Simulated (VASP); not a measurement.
Input of a VASP 6.6.1 run:

INCAR

```
SYSTEM = BaB2Ir2
  ALGO = Fast
  EDIFF = 1E-6
  ENCUT = 520
  GGA = PS
  ISIF = 2
  ISMEAR = 0
  LASPH = .True.
  LCHARG = .False.
  LREAL = .False.
  LWAVE = .False.
  NBANDS = 25
  NELM = 80
  PREC = Accurate
  SIGMA = 0.1
```

KPOINTS

```
k-points
0
Gamma
  12 12 12
  0 0 0
```

Contents of POSCAR:

```
BaB2Ir2
1.0
   -1.9333121764      1.9333121764      5.4264286162
    1.9333121764     -1.9333121764      5.4264286162
    1.9333121764      1.9333121764     -5.4264286162
Ba B Ir
1 2 2
Direct
    0.0000000000      0.0000000000      0.0000000000
    0.3254186700      0.3254186700      0.0000000000
    0.6745813300      0.6745813300      0.0000000000
    0.7500000000      0.2500000000      0.5000000000
    0.2500000000      0.7500000000      0.5000000000
```

Potentials or basis: VASP PAW PBE potentials, release 64 (Ba_sv, B, Ir).

The run is started by

```bash
$ cat potpaw_PBE.64/Ba_sv/POTCAR potpaw_PBE.64/B/POTCAR potpaw_PBE.64/Ir/POTCAR > POTCAR
$ mpirun -np 1 vasp_std > vasp.out
```

**Question.** Predict the pressure.

**Answer.** 8.3 GPa.

**Question.** Predict the largest force.

**Answer.** 0.078 eV/Å.

**Question.** Estimate the band gap on the k mesh.

**Answer.** Zero (bands 17 and 18 overlap by 1.24 eV).

Forces on the atoms (eV/Å):
```
Ba   0.000  0.000  0.000
B    0.000  0.000  0.078
B    0.000  0.000 -0.078
Ir   0.000  0.000  0.000
Ir   0.000  0.000  0.000
```

Caveat: the cell stands under pressure; the PAW data sets were made with another functional, which shifts forces and pressure a little; spin-orbit coupling is left out, which moves the levels of the heavy elements.

Run time: the PBEsol single point behind this (5 atoms in its input) took 8.9 min (wall time) on one MPI rank of Intel Xeon 6975P-C (Granite Rapids). The host was shared with other jobs.
